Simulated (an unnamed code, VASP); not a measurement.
# Ge (Germanium) in two plane-wave programs, part 2 of 2

One calculation is typed for both programs; each brings its own data sets. How far apart do they land? The cell is taken from a series of runs on this material, whose earlier steps may have relaxed, scaled, displaced or heated it; both programs get it as it stands.

VASP 6.6.1 and the unnamed code.

So far: Set-up; VASP: zone-centre phonons, LDA.

## (2) VASP: zone-centre phonons, LDA (continued)

Level of this step: LDA; plane waves and PAW (Ge_d) (VASP).

Numbers of over 12 decimals in the logs are rounded to 6 here.

OUTCAR, selected parts (step 2):

```text
ion  position               nearest neighbor table
   1  0.500  0.500  0.500-   2 2.47   2 2.47   2 2.47   2 2.47
   2  0.750  0.750  0.750-   1 2.47   1 2.47   1 2.47   1 2.47

  LATTYP: Found a trigonal (rhomboedric) cell.
 ALAT       =     4.0268859212
 COS(alpha) =     0.4997948310

 Subroutine GETGRP returns: Found 12 space group operations
 (whereof  6 operations were pure point group operations)

The static configuration has the point symmetry C_3v.
 The point group associated with its full space group is D_3d.

   k-points           NKPTS =   1728   k-points in BZ     NKDIM =   1728   number of bands    NBANDS=     20

   dimension x,y,z NGX =    30 NGY =   30 NGZ =   30
   dimension x,y,z NGXF=    60 NGYF=   60 NGZF=   60

   ENCUT  =  500.0 eV  36.75 Ry    6.06 a.u.   7.34  7.34  7.34*2*pi/ulx,y,z

   NELECT =      28.0000    total number of electrons

 k-points in reciprocal lattice and weights: Points of the shifted mesh
   0.04166667  0.04166667  0.04166667       0.001
   0.04166667  0.04166667  0.12500000       0.001
   0.04166667  0.04166667  0.20833333       0.001
   0.04166667  0.04166667  0.29166667       0.001
   0.04166667  0.04166667  0.37500000       0.001
   0.04166667  0.04166667  0.45833333       0.001
   0.04166667  0.04166667  0.54166667       0.001
   0.04166667  0.04166667  0.62500000       0.001
   0.04166667  0.04166667  0.70833333       0.001
[...]
0.95833333  0.95833333  0.87500000       0.001
   0.95833333  0.95833333  0.95833333       0.001

 average (electrostatic) potential at core
       1 -75.5926       2 -75.5926

  Total       -0.7411102     -0.7411102     -0.7411102      0.0008204      0.0008204      0.0008204
  in kB      -25.7079111    -25.7079111    -25.7079111      0.0284579      0.0284579      0.0284579
  external PRESSURE =     -25.7079111 kB  Pullay stress =       0.0000000 kB

  energy-cutoff  :      500.00
  volume of cell :       46.19
      direct lattice vectors                 reciprocal lattice vectors
    -0.000584176  2.847438312  2.847438312    -0.175542401  0.175578422  0.175578422
     2.847438312 -0.000584176  2.847438312     0.175578422 -0.175542401  0.175578422
     2.847438312  2.847438312 -0.000584176     0.175578422  0.175578422 -0.175542401

 POSITION                                       TOTAL-FORCE (eV/Angst)
 -----------------------------------------------------------------------------------
      2.84686      2.84686      2.84686         0.000285      0.000285      0.000285
      4.27101      4.27101      4.27101        -0.000285     -0.000285     -0.000285
 -----------------------------------------------------------------------------------
    total drift:                               -0.000000     -0.000000     -0.000000

 Eigenvectors and eigenvalues of the dynamical matrix
 ----------------------------------------------------

   1 f  =    8.462508 THz    53.171503 2PiTHz  282.278868 cm-1    34.998103 meV
             X         Y         Z           dx          dy          dz
      2.846859  2.846859  2.846859     0.408248    0.408248    0.408248
      4.271006  4.271006  4.271006    -0.408248   -0.408248   -0.408248

   2 f  =    8.441073 THz    53.036825 2PiTHz  281.563885 cm-1    34.909457 meV
             X         Y         Z           dx          dy          dz
      2.846859  2.846859  2.846859     0.500000   -0.500000   -0.000000
      4.271006  4.271006  4.271006    -0.500000    0.500000   -0.000000

   3 f  =    8.441073 THz    53.036825 2PiTHz  281.563885 cm-1    34.909457 meV
             X         Y         Z           dx          dy          dz
      2.846859  2.846859  2.846859     0.288675    0.288675   -0.577350
      4.271006  4.271006  4.271006    -0.288675   -0.288675    0.577350

   4 f  =    0.000000 THz     0.000001 2PiTHz    0.000003 cm-1     0.000000 meV
             X         Y         Z           dx          dy          dz
      2.846859  2.846859  2.846859     0.105843    0.181915    0.675059
      4.271006  4.271006  4.271006     0.105843    0.181915    0.675059

   5 f  =    0.000000 THz     0.000000 2PiTHz    0.000002 cm-1     0.000000 meV
             X         Y         Z           dx          dy          dz
      2.846859  2.846859  2.846859     0.666044    0.181341   -0.153298
      4.271006  4.271006  4.271006     0.666044    0.181341   -0.153298

   6 f/i=    0.000000 THz     0.000001 2PiTHz    0.000003 cm-1     0.000000 meV
             X         Y         Z           dx          dy          dz
      2.846859  2.846859  2.846859    -0.212561    0.658804   -0.144207
      4.271006  4.271006  4.271006    -0.212561    0.658804   -0.144207

 ELASTIC MODULI CONTR FROM IONIC RELAXATION (kBar)
 Direction    XX          YY          ZZ          XY          YZ          ZX
 --------------------------------------------------------------------------------
 XX          -0.0187     -0.0084     -0.0084      0.5312      1.7684      0.2585
 YY          -0.0084     -0.0187     -0.0084      0.2585      0.5312      1.7684
 ZZ          -0.0084     -0.0084     -0.0187      1.7684      0.2585      0.5312
 XY           0.5312      0.2585      1.7684   -187.9804      1.7791      1.7791
 YZ           1.7684      0.5312      0.2585      1.7791   -187.9804      1.7791
 ZX           0.2585      1.7684      0.5312      1.7791      1.7791   -187.9804
 --------------------------------------------------------------------------------
```

## (3) the unnamed code: zone-centre phonons, LDA

The unnamed code runs on its PAW soft_1 files.

The same cell, functional (in two slightly different forms), mesh and smearing now go to the unnamed code, which takes its cutoff from its data sets.

Contents of input.yaml:

```yaml
crystal:
  lattice:
    - [-0.0005841762, 2.847438312, 2.847438312]
    - [2.847438312, -0.0005841762, 2.847438312]
    - [2.847438312, 2.847438312, -0.0005841762]
  atoms:
    - { symbol: Ge, position: [0.4999496171, 0.4999496171, 0.4999496171] }
    - { symbol: Ge, position: [0.7500503829, 0.7500503829, 0.7500503829] }
kpoints:
  mp_grid: { grid: [12, 12, 12], shift: [0.5, 0.5, 0.5] }
hamiltonian:
  xc: lda
  pseudopotentials: { kind: paw, paw: { folder: soft_1 }, xc_functional: pbe }
scf:
  occupations: { method: gaussian, width: 0.015 }
output:
  eigenvalues: true
phonons:
  method: dfpt
```

Launch:

```
dft run input.yaml --threads 4 --pin off --max-ram 10240MiB --backend cpu --events-out ev --progress --plain --runs-dir out
```

Log:

```text
Engine: dft, x86_64-unknown-linux-gnu
Pseudopotentials: kind: paw
Pseudopotential: Ge, paw, valence charge 14, recommended cutoff 420 eV (normal), soft_1/Ge.paw
Functional definition: SPW92
  exchange = slater_x
  correlation = pw_c
Crystal: 2 atoms, lattice volume = 46.188 Å³
Basis set: ecut = 420 eV, 893 PW (Γ), exchange–correlation on 64×64×64 points (8 copies of the dense FFT grid, shifted against one another)
Bands: 18, of which v1, the nominal top of the filled ones, is band 14 counted from 1 (13 counted from 0)
Symmetry: 12 space group operations
k-points: 468 of 1728 (irreducible under 2 space group operations, time reversal used)
Non-local potential: Ge, projectors of the file, l = 0: 2, l = 1: 2, l = 2: 3, l = 3: 1
PAW form: soft (Blöchl's): semilocal exchange-correlation on the pseudo side does not see the compensation charge
PAW frozen core: Ge, regenerated for the run's functional, and the local potential with it (the file was generated under x = pbe(κ = 0.804, μ = 0.219515), c = pbe(β = 0.066725))
PAW one-centre angular grid: Ge, 590 points (default); XC on 64 Gauss nodes
Initial density: superposition of atomic densities (chi_scale 0.1, normalization cell)
Initial wavefunctions: pseudopotential atomic-orbital guess
Functional: x = slater, c = lda
SCF iter   1: F=—  HF=-8431.566651 eV  |F-HF|=—  |Δ(HF+E_count)|=         —  Δρ=3.35e-2  dr2=4.76e-1  ethr=3.10e-3  ⟨swp⟩=6.0  Hψ=38947  notcnv=0
preconditioner: auto → none  [insulator: Δε(μ)=0.180 eV  Ē_g=23.313 eV  σ=0.015 eV  W_gap=1.00  n_scr=14 (ndim 8)  ℏωp=28.9 eV  f_vac=0.000  D(μ)=0.00/eV (n_scr^D=0)  ε∞_Penn≈2.5]
SCF iter   2: F=—  HF=-8431.454666 eV  |F-HF|=—  |Δ(HF+E_count)|=   1.12e-1  Δρ=1.54e-2  dr2=7.98e-2  ethr=1.70e-3  ⟨swp⟩=2.0  Hψ=14034  notcnv=0
SCF iter   3: F=—  HF=-8431.440167 eV  |F-HF|=—  |Δ(HF+E_count)|=   1.45e-2  Δρ=1.87e-3  dr2=4.12e-4  ethr=2.85e-4  ⟨swp⟩=2.1  Hψ=12215  notcnv=0
SCF iter   4: F=—  HF=-8431.440332 eV  |F-HF|=—  |Δ(HF+E_count)|=   1.65e-4  Δρ=2.53e-4  dr2=2.08e-5  ethr=1.47e-6  ⟨swp⟩=2.0  Hψ=13342  notcnv=0
SCF iter   5: F=—  HF=-8431.440269 eV  |F-HF|=—  |Δ(HF+E_count)|=   6.26e-5  Δρ=7.51e-5  dr2=2.40e-6  ethr=7.45e-8  ⟨swp⟩=2.0  Hψ=14977  notcnv=0
SCF iter   6: F=—  HF=-8431.440268 eV  |F-HF|=—  |Δ(HF+E_count)|=   4.54e-7  Δρ=1.75e-5  dr2=8.55e-8  ethr=8.57e-9  ⟨swp⟩=2.0  Hψ=14976  notcnv=0
SCF iter   7: F=—  HF=-8431.440268 eV  |F-HF|=—  |Δ(HF+E_count)|=   6.25e-8  Δρ=1.14e-6  dr2=3.00e-10  ethr=3.05e-10  ⟨swp⟩=2.0  Hψ=14266  notcnv=0
SCF iter   8: F=-8431.440268 eV  HF=-8431.440268 eV  |F-HF|=3.64e-12  |Δ(HF+E_count)|=  1.27e-11  Δρ=7.85e-8  dr2=2.33e-12  ethr=1.00e-12  ⟨swp⟩=6.0  Hψ=37593  notcnv=0
SCF 1 converged in 8 iterations: F = -8431.440268 eV  dr2 = 2.33e-12
  greatest PAW one-centre occupation: 0.998 electrons in one spin orbital (limit 2), on the Ge atom at site 1 (counted from 0), in its partial waves of l = 2
DFPT response loops at Γ: preconditioner auto → Kerker (q_TF=auto, 2.510 Å⁻¹) (partly filled bands, converged f_vac=0.067); β = 1.00, the filter's whole step (`scf.mixing.beta` (0.50) is not read by the response loops under this deck's `scf.mixing.preconditioner`; to damp them name `kerker` or `kerker_dos`, under which they read `scf.mixing.beta`, and type it under 1.00, their step now; both keys bind the ground state too); Broyden in place of MSR1
SCF converged after 8 iterations
Free energy (F): -8431.440268 eV
Harris-Foulkes:  -8431.440268 eV  (|F-HF|=3.64e-12)
Internal energy: -8431.440265 eV  (E = F + TS)
E sigma→0 (E₀):  -8431.440267 eV
Entropy (-TS):   -0.000003 eV (-0.002 meV/atom)
Fermi energy:    7.945270 eV
--- Per-component energies (eV) ---
  E_band       = -317.614197
  E_kinetic    = 186.056425
  E_local      = -4540.074722  (includes V_loc(G=0)·N_el)
  E_nonlocal   = 441.534832
  E_hartree    = 2157.948611
  E_xc         = -142.662773
  E_vxc        = -131.031683  (∫ρ·V_xc dr)
  E_paw        = -3868.683498  (= ΣΔE_a)
  E_vpaw       = -589.996378  (= ΣTr[D̂ρ^β])
  E_aug_tail   = 0.000024  (compensation charges beyond the density's cutoff)
  E_ewald      = -2669.375818
  E_core_change = 3.816653  (= ΣΔE_core)
  E_smearing   = -0.000003  (= −TS)
  E_closure    = -0.000000  (closes the sum)
  Σ components = -8431.440268   (vs F -8431.440268, Δ=0.00e0)
--- Band table (eV; the first three rows and the last of 468) ---
  k-point 0: bands = [... 10 lower, -4.6744, 7.0526, 7.9221, 7.9221, 8.3895, 10.5458, 10.5458, 10.5610]
  k-point 1: bands = [... 10 lower, -4.5638, 5.9293, 7.4607, 7.8483, 8.9444, 10.6633, 10.7255, 11.2393]
  k-point 2: bands = [... 10 lower, -4.2915, 4.4269, 7.0245, 7.5361, 8.9046, 11.0747, 11.3073, 12.2915]
  k-point 467: bands = [... 10 lower, -2.6501, 0.4286, 6.3390, 6.5508, 8.2304, 11.6129, 11.7622, 15.0270]
--- Phonons (Γ-DFPT): 1 representative perturbation + reference, on 468 of 1728 k-points (Σ response iterations 3) ---
  k mesh reduced under 2 symmetry operations, with k and −k counted as one. Each operation leaves every solved perturbation unchanged. A smaller set is not used because it would not reduce the number of displacements times k-points to solve
  ASR residual: 5.577e-5 → 0.000e0 eV/Å²; symmetrization residual: 2.586e-12 eV/Å²
  ASR residual per site (eV/Å²): 5.58e-5 5.58e-5
  Γ frequencies (cm⁻¹): 0.00 0.00 0.00 278.38 278.38 281.63
  non-analytic LO–TO correction: not included (Born effective charges unavailable; polar crystals: no LO–TO splitting at Γ)
```

Elapsed: 12 s, on 4 threads of Intel Xeon Platinum 8488C (Sapphire Rapids), shared host; peak memory 1.4 GiB.

Reading the cycles: dr2 is the Hartree energy of the density residual (eV), the measure of convergence; HF is the Harris–Foulkes estimate of the energy, which meets the free energy F at convergence.

## (4) Differences

Known differences besides the potentials themselves: the cutoff is 420 eV in the unnamed code and 500 eV in VASP; VASP's log shows a relativistic correction to its local exchange, the unnamed code's none. Total energies have different zeros and are not compared.

The two programs side by side:

| quantity | unnamed code | VASP | difference |
| --- | --- | --- | --- |
| optical mode 1 to 2 (cm⁻¹) | 278.4 | 281.6 | -1.13 % |
| optical mode 3 (cm⁻¹) | 281.6 | 282.3 | -0.23 % |

Modes are paired by rising frequency, not by their patterns, so a pair may set unlike modes beside each other; they are those without the splitting of longitudinal modes.

## (5) Outcome

```yaml
r_m_s_difference_of_the_optical_zone_centre_modes_each_program_s_sorted_by_frequency_zone_centre_phonons_lda: 2.6 cm⁻¹
difference_in_optical_mode_1_to_2_zone_centre_phonons_lda: -1.1 %
```

In words: The r.m.s. difference of the optical zone-centre modes, each program's sorted by frequency is 2.6 cm⁻¹ (zone-centre phonons, LDA). Among the rows given in per cent, the largest difference of the zone-centre phonons, LDA pair is in optical mode 1 to 2, -1.1 %. Such differences can come from data sets, numerical settings and the points named under the comparisons, not from the functional's error against experiment.

[Lines on the potential files, build, host, timing and source positions are cut from VASP's logs without a mark.]

[Logs are printed without paths, hosts, clocks, repeated set-up lines and the standing remarks that a program may print on its own settings, such as how far it seeks lower states.]

[Hosts, paths, dates, database ids (printed as entryN), source tags and the programs' standing remarks are cut or masked in the printed files.]

[VASP runs that did not converge can be left out without a line of their own.]
